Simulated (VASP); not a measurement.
# NdMg2: molecular dynamics, part 3 of 3

Wanted: temperature and structure of NdMg2 along a short trajectory. The start is a cell from a database of measured crystal structures.

VASP 6.6.1; PBEsol, 4f electrons in the core; plane waves and PAW (Nd_3, Mg).

Still holding for the runs below: The data set Nd_3 holds the 4f electrons frozen in the core, so no f bands or f moments appear.

So far. Step 2 (Relax the host): The run ended after 3 ionic steps, 0.022 eV below its first step, once forces and stress met EDIFFG = -0.02.

### Step 3. Molecular dynamics (continued)

OUTCAR, selected parts (step 3):

```text
 Found      4 irreducible k-points:

   k-points           NKPTS =      4   k-points in BZ     NKDIM =      4   number of bands    NBANDS=     84

   dimension x,y,z NGX =    32 NGY =   32 NGZ =   32
   dimension x,y,z NGXF=    64 NGYF=   64 NGZF=   64

   ENCUT  =  220.0 eV  16.17 Ry    4.02 a.u.  10.37 10.37 10.37*2*pi/ulx,y,z

   NELECT =     120.0000    total number of electrons

 E-fermi :   2.9123

 k-point     1 :       0.2500    0.2500    0.2500
  band No.  band energies     occupation
    ...
     57       2.6115      1.99407
     58       2.6550      1.98633
     59       2.8235      1.69600
     60       2.8697      1.39090
     61       2.9560      0.60096
     62       3.0111      0.25809
     63       3.0360      0.16767
     64       3.0617      0.10547
     65       3.2085      0.00648
     66       3.6864      0.00000
    ...

 k-point     2 :      -0.2500    0.2500    0.2500
  band No.  band energies     occupation
    ...
     57       2.6635      1.98388
     58       2.6909      1.97278
     59       2.7808      1.85429
     60       2.8934      1.18094
     61       2.9641      0.53777
     62       3.0047      0.28686
     63       3.0548      0.11960
     64       3.1180      0.03673
     65       3.1724      0.01299
     66       3.4774      0.00004
    ...

  Total        4.3661697      3.4321632      3.5374351      0.6386119      1.6893805      1.4157976
  in kB       11.0931902      8.7201465      8.9876122      1.6225304      4.2922332      3.5971372
  external PRESSURE =       9.6003163 kB  Pullay stress =       0.0000000 kB

  energy-cutoff  :      220.00
  volume of cell :      630.60
      direct lattice vectors                 reciprocal lattice vectors
     8.575344553  0.000000000  0.000000000     0.116613390  0.000000000  0.000000000
     0.000000000  8.575344553  0.000000000     0.000000000  0.116613390  0.000000000
     0.000000000  0.000000000  8.575344553     0.000000000  0.000000000  0.116613390

 POSITION                                       TOTAL-FORCE (eV/Angst)
 -----------------------------------------------------------------------------------
      6.51636      6.49881      6.35123        -0.229655      0.059048      0.214805
      2.19382      2.22079      6.37616        -0.016768     -0.336554      0.179614
      2.23490      6.55827      2.11886        -0.194778     -0.163860      0.034133
      6.57290      2.28850      2.07550        -0.251562     -0.204906      0.071457
      4.14451      4.25909      4.20198         0.033771     -0.229963      0.320351
      0.07460      8.40655      4.30787        -0.264114     -0.024473      0.102560
      8.54289      4.32638      0.06514        -0.238191     -0.365038      0.148706
      4.12862      8.43361      0.12831         0.042951     -0.020532     -0.151104
      3.22421      0.96924      3.37222        -0.078120      0.203076     -0.394952
      7.38258      5.27268      3.22173         0.525061      0.179148      0.169567
      7.42803      1.11612      7.64335         0.023729      0.004180     -0.386659
      2.98944      5.24233      7.49976         0.598057      0.264928      0.290612
      3.29366      3.14029      1.17648        -0.110130      0.102857     -0.176542
      7.34558      7.60213      1.09113         0.154505     -0.210493      0.232100
      7.50081      3.11795      5.41940         0.298880      0.431010     -0.048815
      3.25046      7.35738      5.33535        -0.126422      0.209232      0.369947
      1.12413      3.10740      3.16194        -0.249512      0.674458      0.626788
      5.24077      7.31705      3.20812         0.304369      0.366288      0.012792
      5.22278      3.19718      7.56631         0.311345     -0.138425     -0.437051
      0.93777      7.51986      7.69727         0.378650      0.032464     -0.414599
      1.04813      1.22791      1.20503        -0.013038     -0.783359     -0.618271
      5.44448      5.23585      1.03864        -0.385729      0.417846     -0.123407
      5.54179      1.19969      5.08252        -0.408481     -0.531072      0.471233
      0.99174      5.29556      5.48274        -0.103869      0.059876     -0.489619
 -----------------------------------------------------------------------------------
    total drift:                                0.000949     -0.004264      0.003646

  FREE ENERGIE OF THE ION-ELECTRON SYSTEM (eV)
  ---------------------------------------------------
  free  energy   TOTEN  =       -69.5805062650 eV

  energy  without entropy=      -69.2770796000  energy(sigma->0) =      -69.42879293

[... 5 further parts left out ...]
```

Rows from the run:

| time (fs) | T (K) | potential (meV/atom) | conserved (meV/atom) |
| --- | --- | --- | --- |
| 2.0 | 600 | 0.0 | 0.00 |
| 22.0 | 411 | 23.5 | 0.02 |
| 42.0 | 196 | 50.0 | 0.04 |
| 62.0 | 259 | 42.3 | -0.01 |
| 82.0 | 340 | 32.1 | -0.04 |
| 102.0 | 317 | 35.0 | -0.06 |
| 122.0 | 286 | 38.8 | -0.08 |
| 142.0 | 239 | 44.7 | -0.08 |
| 160.0 | 243 | 44.1 | -0.09 |
| 180.0 | 283 | 39.1 | -0.11 |
| 200.0 | 247 | 43.7 | -0.09 |
| 220.0 | 249 | 43.4 | -0.10 |
| 240.0 | 389 | 26.0 | -0.14 |
| 260.0 | 456 | 17.7 | -0.18 |
| 280.0 | 345 | 31.4 | -0.08 |
| 300.0 | 316 | 35.3 | 0.07 |

Mean square displacement at the end: Nd 0.029 Å², Mg 0.038 Å².

Positions (Å) and forces (eV/Å) at 300.0 fs:

```xyz
24
Lattice="8.575 0.000 0.000 0.000 8.575 0.000 0.000 0.000 8.575" Properties=species:S:1:pos:R:3:forces:R:3 pbc="T T T"
Nd    6.516    6.499    6.351   -0.230    0.059    0.215
Nd    2.194    2.221    6.376   -0.017   -0.337    0.180
Nd    2.235    6.558    2.119   -0.195   -0.164    0.034
Nd    6.573    2.288    2.076   -0.252   -0.205    0.071
Nd    4.145    4.259    4.202    0.034   -0.230    0.320
Nd    0.075    8.407    4.308   -0.264   -0.024    0.103
Nd    8.543    4.326    0.065   -0.238   -0.365    0.149
Nd    4.129    8.434    0.128    0.043   -0.021   -0.151
Mg    3.224    0.969    3.372   -0.078    0.203   -0.395
Mg    7.383    5.273    3.222    0.525    0.179    0.170
Mg    7.428    1.116    7.643    0.024    0.004   -0.387
Mg    2.989    5.242    7.500    0.598    0.265    0.291
Mg    3.294    3.140    1.176   -0.110    0.103   -0.177
Mg    7.346    7.602    1.091    0.155   -0.210    0.232
Mg    7.501    3.118    5.419    0.299    0.431   -0.049
Mg    3.250    7.357    5.335   -0.126    0.209    0.370
Mg    1.124    3.107    3.162   -0.250    0.674    0.627
Mg    5.241    7.317    3.208    0.304    0.366    0.013
Mg    5.223    3.197    7.566    0.311   -0.138   -0.437
Mg    0.938    7.520    7.697    0.379    0.032   -0.415
Mg    1.048    1.228    1.205   -0.013   -0.783   -0.618
Mg    5.444    5.236    1.039   -0.386    0.418   -0.123
Mg    5.542    1.200    5.083   -0.408   -0.531    0.471
Mg    0.992    5.296    5.483   -0.104    0.060   -0.490
```

Numbers from this step:

| Item | Value |
| --- | --- |
| electronic cycles | 636 |
| electrons | 120 |
| mean temperature over the second half | 315.9 K |
| mean potential energy over the second half | -2.899 eV/atom |
| drift of conserved energy | 0.4451 meV/atom/ps |

Second half of the stage. Pair distribution g(r) against r; read off at these points:

| r (Å) | Mg-Mg | Mg-Nd | Nd-Nd |
| --- | --- | --- | --- |
| 0.04 | 0 | 0 | 0 |
| 0.21 | 0 | 0 | 0 |
| 0.47 | 0 | 0 | 0 |
| 0.64 | 0 | 0 | 0 |
| 0.90 | 0 | 0 | 0 |
| 1.07 | 0 | 0 | 0 |
| 1.24 | 0 | 0 | 0 |
| 1.50 | 0 | 0 | 0 |
| 1.67 | 0 | 0 | 0 |
| 1.84 | 0 | 0 | 0 |
| 2.10 | 0 | 0 | 0 |
| 2.27 | 0 | 0 | 0 |
| 2.53 | 0 | 0 | 0 |
| 2.70 | 0.099 | 0 | 0 |
| 2.87 | 2.99 | 0 | 0 |
| 3.04 | 6.85 | 0 | 0 |
| 3.13 | 4.39 | 0.098 | 0 |
| 3.30 | 0.63 | 2.60 | 0.619 |
| 3.47 | 0 | 7.62 | 1.96 |
| 3.73 | 0 | 4.68 | 2.53 |
| 3.90 | 0 | 0.728 | 3.99 |
| 4.16 | 0 | 0 | 0.195 |
| 4.33 | 0 | 0 | 0 |
| 4.50 | 0 | 0 | 0 |
| 4.76 | 0 | 0 | 0 |
| 4.93 | 0.609 | 0 | 0 |
| 5.10 | 1.94 | 0.042 | 0 |
| 5.27 | 3.85 | 0.823 | 0 |
| 5.36 | 2.90 | 1.97 | 0 |
| 5.53 | 0.701 | 3.99 | 0.189 |
| 5.79 | 0.565 | 1.80 | 1.29 |
| 5.96 | 2.28 | 0.288 | 3.64 |

From every step, with the plain mean of all displacements taken off; figures from the saved frames alone differ a little. The mean square displacement by time:

| time (fs) | Nd (Å²) | Mg (Å²) |
| --- | --- | --- |
| 10 | 0.0012 | 0.0057 |
| 20 | 0.0046 | 0.0198 |
| 30 | 0.0099 | 0.0355 |
| 40 | 0.0163 | 0.0459 |
| 50 | 0.0233 | 0.048 |
| 60 | 0.0301 | 0.0432 |
| 70 | 0.0365 | 0.0356 |
| 80 | 0.0424 | 0.0288 |
| 90 | 0.0477 | 0.0249 |
| 100 | 0.0527 | 0.0236 |
| 110 | 0.0575 | 0.0241 |
| 120 | 0.0621 | 0.0257 |
| 130 | 0.0664 | 0.0277 |
| 140 | 0.07 | 0.0293 |
| 150 | 0.0728 | 0.0297 |
| 160 | 0.0742 | 0.0292 |
| 170 | 0.074 | 0.029 |
| 180 | 0.072 | 0.0307 |
| 190 | 0.0682 | 0.0343 |
| 200 | 0.063 | 0.0383 |
| 210 | 0.0567 | 0.0402 |
| 220 | 0.05 | 0.038 |
| 230 | 0.0435 | 0.0321 |
| 240 | 0.0377 | 0.0251 |
| 250 | 0.0333 | 0.0204 |
| 260 | 0.0304 | 0.0203 |
| 270 | 0.0291 | 0.0243 |
| 280 | 0.0292 | 0.0297 |
| 290 | 0.0306 | 0.0333 |

### Step 4. Outcome

```
stage 1 (nve, from 600 K) : mean temperature over the second half 316 K
```

**Reading.** Over the second half of the last stage the temperature averages 316 K (no thermostat; its first frame stands at 600 K). The stage lasts 298 fs, and over its second half the mean square displacements average 0.050 Å² for Nd and 0.030 Å² for Mg. In the last stage all atoms vibrate about fixed places. The run is short and the cell small, so averages carry sampling noise and a crystal can overheat past its melting point. Pair distances beyond half the cell's width count periodic images.

Wall times of the underlying runs (VASP, PBEsol, NdMg2), all on 4 MPI ranks of AMD EPYC 9R45 (Zen 5), shared host:

| run | atoms | k-mesh | cutoff | wall time |
| --- | --- | --- | --- | --- |
| cell relaxation | 6 | 5×5×5 | 350 eV | 18 s |
| dynamics of 150 steps | 24 | 2×2×2 | 220 eV | 5.3 min |

[Lines on the potential files, build, host, timing and source positions are cut from VASP's logs without a mark.]

[Logs are printed without paths, hosts, clocks, repeated set-up lines and the standing remarks that a program may print on its own settings, such as how far it seeks lower states.]

[Hosts, paths, dates, database ids (printed as entryN), source tags and the programs' standing remarks are cut or masked in the printed files.]

[Runs that stopped without an error message from VASP are left out.]
